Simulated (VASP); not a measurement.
# V3Ge (Pm-3n) in VASP: single point with PBEsol

Aim: the single point of V3Ge with PBEsol.

All numbers are computed with VASP 6.6.1; they aren't measurements. Logs are shortened: lines on timing, memory, paths and dates and some standing lists are left out, and cuts for length are marked.

### Step 1. The cell of the first run

The structure is cubic, space group Pm-3n (No. 223). Conventional cell: a = 4.848 Å, b = 4.848 Å, c = 4.848 Å, α = 90.00°, β = 90.00°, γ = 90.00°. Ge (site symmetry m-3) has 12 V at 2.71 Å within 3.6 Å. Within 3.2 Å of V (site symmetry -4m2) lie 10 V at 2.42 to 2.97 Å and 4 Ge at 2.71 Å.

### Step 2. Single point, PBEsol

File INCAR:

```
SYSTEM = V3Ge
ALGO     = Normal         ! electronic algorithm
EDIFF    = 1E-7           ! SCF threshold, eV
ENCUT    = 520            ! plane-wave cutoff, eV
GGA      = PS             ! functional
ISIF     = 2              ! what is computed and relaxed
ISMEAR   = -1             ! smearing method
LASPH    = .TRUE.         ! aspherical terms in the spheres
LCHARG   = .FALSE.        ! write CHGCAR
LREAL    = .FALSE.        ! projectors in reciprocal space
LWAVE    = .FALSE.        ! write WAVECAR
NBANDS   = 63             ! bands
NELM     = 80             ! most SCF steps
PREC     = Accurate       ! precision mode
SIGMA    = 0.0383         ! smearing width, eV
```

File KPOINTS:

```
k-points
0
G
  7 7 7
  0 0 0
```

File POSCAR:

```
V3Ge
1.0
    4.8477110000      0.0000000000      0.0000000000
    0.0000000000      4.8477110000      0.0000000000
    0.0000000000      0.0000000000      4.8477110000
Ge V
2 6
Direct
    0.0000000000      0.0000000000      0.0000000000
    0.5000000000      0.5000000000      0.5000000000
    0.2500000000      0.0000000000      0.5000000000
    0.5000000000      0.7500000000      0.0000000000
    0.7500000000      0.0000000000      0.5000000000
    0.5000000000      0.2500000000      0.0000000000
    0.0000000000      0.5000000000      0.7500000000
    0.0000000000      0.5000000000      0.2500000000
```

Potentials or basis: VASP PAW PBE potentials, release 64 (Ge_d, V_sv).

Command:

```bash
> cat potpaw_PBE.64/Ge_d/POTCAR potpaw_PBE.64/V_sv/POTCAR > POTCAR
> mpirun -np 1 vasp_std > vasp.out
```

OUTCAR:

```text
SYSTEM = V3Ge
   EDIFF = 1E-7
   ENCUT = 520
   GGA = PS
   ISIF = 2
   ISMEAR = -1
   LASPH = .TRUE.
   LREAL = .FALSE.
   NELM = 80
   PREC = Accurate

 ion  position               nearest neighbor table
   1  0.000  0.000  0.000-   3 2.71   4 2.71   5 2.71   6 2.71   7 2.71   8 2.71   3 2.71   5 2.71
                             7 2.71   8 2.71   4 2.71   6 2.71
   2  0.500  0.500  0.500-   3 2.71   4 2.71   5 2.71   6 2.71   7 2.71   8 2.71   4 2.71   6 2.71
                             3 2.71   5 2.71   7 2.71   8 2.71
   3  0.250  0.000  0.500-   5 2.42   5 2.42   1 2.71   1 2.71   2 2.71   2 2.71
   4  0.500  0.750  0.000-   6 2.42   6 2.42   1 2.71   2 2.71   2 2.71   1 2.71
   5  0.750  0.000  0.500-   3 2.42   3 2.42   1 2.71   1 2.71   2 2.71   2 2.71
   6  0.500  0.250  0.000-   4 2.42   4 2.42   1 2.71   2 2.71   2 2.71   1 2.71
   7  0.000  0.500  0.750-   8 2.42   8 2.42   1 2.71   2 2.71   1 2.71   2 2.71
   8  0.000  0.500  0.250-   7 2.42   7 2.42   1 2.71   2 2.71   1 2.71   2 2.71

  LATTYP: Found a simple cubic cell.
 ALAT       =     4.8477110000

  Lattice vectors:

 A1 = (   4.8477110000,   0.0000000000,   0.0000000000)
 A2 = (   0.0000000000,   4.8477110000,   0.0000000000)
 A3 = (   0.0000000000,   0.0000000000,   4.8477110000)

Analysis of symmetry for initial positions (statically):
=====================================================================
 Subroutine PRICEL returns:
 Original cell was already a primitive cell.

 Routine SETGRP: Setting up the symmetry group for a
 simple cubic supercell.

 Subroutine GETGRP returns: Found 48 space group operations
 (whereof 24 operations were pure point group operations)
 out of a pool of 48 trial point group operations.

The static configuration has the point symmetry T_h .
 The point group associated with its full space group is O_h .

Analysis of symmetry for dynamics (positions and initial velocities):
=====================================================================
 Subroutine PRICEL returns:
 Original cell was already a primitive cell.

 Routine SETGRP: Setting up the symmetry group for a
 simple cubic supercell.

 Subroutine GETGRP returns: Found 48 space group operations
 (whereof 24 operations were pure point group operations)
 out of a pool of 48 trial point group operations.

The dynamic configuration has the point symmetry T_h .
 The point group associated with its full space group is O_h .

 Subroutine INISYM returns: Found 48 space group operations
 (whereof 24 operations are pure point group operations),
 and found     1 'primitive' translations

----------------------------------------------------------------------------------------

                                     Primitive cell

  volume of cell :     113.9227

  direct lattice vectors                    reciprocal lattice vectors
     4.847711000  0.000000000  0.000000000     0.206282924  0.000000000  0.000000000
     0.000000000  4.847711000  0.000000000     0.000000000  0.206282924  0.000000000
     0.000000000  0.000000000  4.847711000     0.000000000  0.000000000  0.206282924

  length of vectors
     4.847711000  4.847711000  4.847711000     0.206282924  0.206282924  0.206282924

  position of ions in fractional coordinates (direct lattice)
     0.000000000  0.000000000  0.000000000
     0.500000000  0.500000000  0.500000000
     0.250000000  0.000000000  0.500000000
     0.500000000  0.750000000  0.000000000
     0.750000000  0.000000000  0.500000000
     0.500000000  0.250000000  0.000000000
     0.000000000  0.500000000  0.750000000
     0.000000000  0.500000000  0.250000000

  ion indices of the primitive-cell ions
   primitive index   ion index
                 1           1
                 2           2
                 3           3
                 4           4
                 5           5
                 6           6
                 7           7
                 8           8

----------------------------------------------------------------------------------------

 KPOINTS: k-points

Automatic generation of k-mesh.
 Grid dimensions read from file:
 generate k-points for:    7    7    7

 Generating k-lattice:

  Cartesian coordinates                     Fractional coordinates (reciprocal lattice)
     0.029468989  0.000000000  0.000000000     0.142857143  0.000000000  0.000000000
     0.000000000  0.029468989  0.000000000     0.000000000  0.142857143  0.000000000
     0.000000000  0.000000000  0.029468989     0.000000000  0.000000000  0.142857143

  Length of vectors
     0.029468989  0.029468989  0.029468989

  Shift w.r.t. Gamma in fractional coordinates (k-lattice)
     0.000000000  0.000000000  0.000000000

 Subroutine IBZKPT returns following result:
 ===========================================

 Found     20 irreducible k-points:

 Following reciprocal coordinates:
            Coordinates               Weight
  0.000000  0.000000  0.000000      1.000000
  0.142857  0.000000  0.000000      6.000000
  0.285714  0.000000  0.000000      6.000000
  0.428571  0.000000  0.000000      6.000000
  0.142857  0.142857  0.000000     12.000000
  0.285714  0.142857  0.000000     24.000000
[... 12 lines left out ...]
  0.428571  0.428571  0.285714     24.000000
  0.428571  0.428571  0.428571      8.000000
   k-points           NKPTS =     20   k-points in BZ     NKDIM =     20   number of bands    NBANDS=     63
   number of dos      NEDOS =    301   number of ions     NIONS =      8
   total plane-waves  NPLWV =  46656
   dimension x,y,z NGX =    36 NGY =   36 NGZ =   36
   dimension x,y,z NGXF=    72 NGYF=   72 NGZF=   72
   ions per type =               2   6
   NGX,Y,Z   is equivalent  to a cutoff of  12.35, 12.35, 12.35 a.u.
   NGXF,Y,Z  is equivalent  to a cutoff of  24.69, 24.69, 24.69 a.u.
 SYSTEM =  V3Ge
   PREC   = accura    normal or accurate (medium, high low for compatibility)
   ISTART =      0    job   : 0-new  1-cont  2-samecut
   ICHARG =      2    charge: 1-file 2-atom 10-const
   ISPIN  =      1    spin polarized calculation?
   LNONCOLLINEAR =      F non collinear calculations
   LSORBIT =      F    spin-orbit coupling
   LASPH  =      T    aspherical Exc in radial PAW
   ENCUT  =  520.0 eV  38.22 Ry    6.18 a.u.   9.01  9.01  9.01*2*pi/ulx,y,z
   NELM   =     80;   NELMIN=  2; NELMDL= -5     # of ELM steps
   EDIFF  = 0.1E-06   stopping-criterion for ELM
   LREAL  =      F    real-space projection
   EDIFFG = 0.1E-05   stopping-criterion for IOM
   NSW    =      0    number of steps for IOM
   IBRION =     -1    ionic relax: 0-MD 1-quasi-New 2-CG
   NFREE  =      0    steps in history (QN), initial steepest desc. (CG)
   ISIF   =      2    stress and relaxation
   ISYM   =      2    0-nonsym 1-usesym 2-fastsym
   POTIM  = 0.5000    time-step for ionic-motion
   TEBEG  =    0.0;   TEEND  =   0.0 temperature during run
   PSTRESS=    0.0 pullay stress
   NELECT =     106.0000    total number of electrons
   NUPDOWN=      -1.0000    fix difference up-down
   EMIN   =  10.00;   EMAX   =-10.00  energy-range for DOS
   EFERMI =   0.00;   METHOD = LEGACY
   ISMEAR =    -1;   SIGMA  =   0.04  broadening in eV -4-tet -1-fermi 0-gaus
   EFERMI_NEDOS =   21; number of points for ismear=-14 and -15
   IALGO  =     38    algorithm
   IMIX   =      4    mixing-type and parameters
     AMIX     =   0.40;   BMIX     =  1.00
     AMIX_MAG =   1.60;   BMIX_MAG =  1.00
  volume/ion in A,a.u.               =      14.24        96.10
  Fermi-wavevector in a.u.,A,eV,Ry     =   1.598233  3.020222 34.754020  2.554348
  Thomas-Fermi vector in A             =   2.695715
   LORBIT       =      0    0 simple, 1 ext, 2 COOP (PROOUT), +10 PAW based schemes
   GGA     = PS    functional components
   LHFCALC =     F    Hartree Fock is set to
   AEXX    =    0.0000 exact exchange contribution
   IVDW    =     0    specifies the selected vdW correction
   LEPSILON=     F    determine dielectric tensor
   LRPA    =     F    only Hartree local field effects (RPA)
 non-spin polarized calculation
  energy-cutoff  :      520.00
  volume of cell :      113.92
 maximum number of plane-waves:      3083
   NGX = 19   NGY = 19   NGZ = 19

 number of electron     105.9999810 magnetization

 Free energy of the ion-electron system (eV)
  ---------------------------------------------------
  ext. energy  EPLUGINS =         0.00000000
  ---------------------------------------------------
  free energy    TOTEN  =       -70.30699065 eV

  energy without entropy =      -70.23777361  energy(sigma->0) =      -70.27238213

 E-fermi :   9.0740     XC(G=0): -12.7831

 val. band max:        9.0728139191   @ k =   0.4286   0.2857   0.0000
 cond. band min:       9.0754700061   @ k =   0.4286   0.2857   0.2857
 fundamental gap:      0.0026560869
 Fermi energy:         9.0739521164

 k-point     1 :       0.0000    0.0000    0.0000
  band No.  band energies     occupation
      1     -54.6059      2.00000
      2     -54.5530      2.00000
      3     -54.5530      2.00000
      4     -54.3938      2.00000
      5     -54.3938      2.00000
      6     -54.3938      2.00000
[... 55 lines left out ...]
     62      11.6162      0.00000
     63      11.6195      0.00000

 k-point     2 :       0.1429    0.0000    0.0000
  band No.  band energies     occupation
      1     -54.6015      2.00000
      2     -54.5550      2.00000
      3     -54.5471      2.00000
      4     -54.4025      2.00000
      5     -54.3938      2.00000
      6     -54.3938      2.00000
[... 55 lines left out ...]
     62      11.5514      0.00000
     63      11.6246      0.00000

 k-point     3 :       0.2857    0.0000    0.0000
  band No.  band energies     occupation
      1     -54.5911      2.00000
      2     -54.5606      2.00000
      3     -54.5284      2.00000
      4     -54.4267      2.00000
      5     -54.3938      2.00000
      6     -54.3938      2.00000
[... 1111 lines left out ...]
     62      10.8907      0.00000
     63      11.0474      0.00000

 k-point    20 :       0.4286    0.4286    0.4286
  band No.  band energies     occupation
      1     -54.5075      2.00000
      2     -54.5006      2.00000
      3     -54.5006      2.00000
      4     -54.4646      2.00000
      5     -54.4646      2.00000
      6     -54.4603      2.00000
[... 55 lines left out ...]
     62      10.9113      0.00000
     63      11.0832      0.00000

------------------------ aborting loop because EDIFF is reached ----------------------------------------

  FORCE on cell =-STRESS in cart. coord.  units (eV):
  Direction    XX          YY          ZZ          XY          YZ          ZX
  --------------------------------------------------------------------------------------
  -------------------------------------------------------------------------------------
  Total      -10.4413336    -10.4413336    -10.4413336      0.0000000      0.0000000      0.0000000
  in kB     -146.8440631   -146.8440631   -146.8440631      0.0000000      0.0000000      0.0000000
  external PRESSURE =    -146.8440631 kB  Pullay stress =       0.0000000 kB

 VOLUME and BASIS-vectors are now :
 -----------------------------------------------------------------------------
  energy-cutoff  :      520.00
  volume of cell :      113.92
      direct lattice vectors                 reciprocal lattice vectors
     4.847711000  0.000000000  0.000000000     0.206282924  0.000000000  0.000000000
     0.000000000  4.847711000  0.000000000     0.000000000  0.206282924  0.000000000
     0.000000000  0.000000000  4.847711000     0.000000000  0.000000000  0.206282924

 POSITION                                       TOTAL-FORCE (eV/Angst)
 -----------------------------------------------------------------------------------
      0.00000      0.00000      0.00000         0.000000      0.000000      0.000000
      2.42386      2.42386      2.42386         0.000000      0.000000      0.000000
      1.21193      0.00000      2.42386        -0.000000      0.000000     -0.000000
      2.42386      3.63578      0.00000        -0.000000     -0.000000     -0.000000
      3.63578      0.00000      2.42386         0.000000     -0.000000      0.000000
      2.42386      1.21193      0.00000         0.000000      0.000000      0.000000
      0.00000      2.42386      3.63578         0.000000     -0.000000     -0.000000
      0.00000      2.42386      1.21193        -0.000000      0.000000      0.000000
 -----------------------------------------------------------------------------------
    total drift:                                0.000000      0.000000     -0.000000

  FREE ENERGIE OF THE ION-ELECTRON SYSTEM (eV)
  ---------------------------------------------------
  free  energy   TOTEN  =       -70.3069906467 eV

  energy  without entropy=      -70.2377736121  energy(sigma->0) =      -70.27238213
```

Wall time 3.6 min (1 thread of Intel Xeon Platinum 8259CL at 2.50GHz (Skylake/Cascade Lake), shared host); peak memory 0.26 GiB.

Results:

* Free energy: -70.3070 eV
* Pressure: -14.7 GPa
* Band gap on the k mesh: zero (band 53 reaches 9.24 eV, above the bottom of band 54 at 8.82 eV)

Caveat: the PAW data sets were made with another functional, which shifts forces and pressure a little.
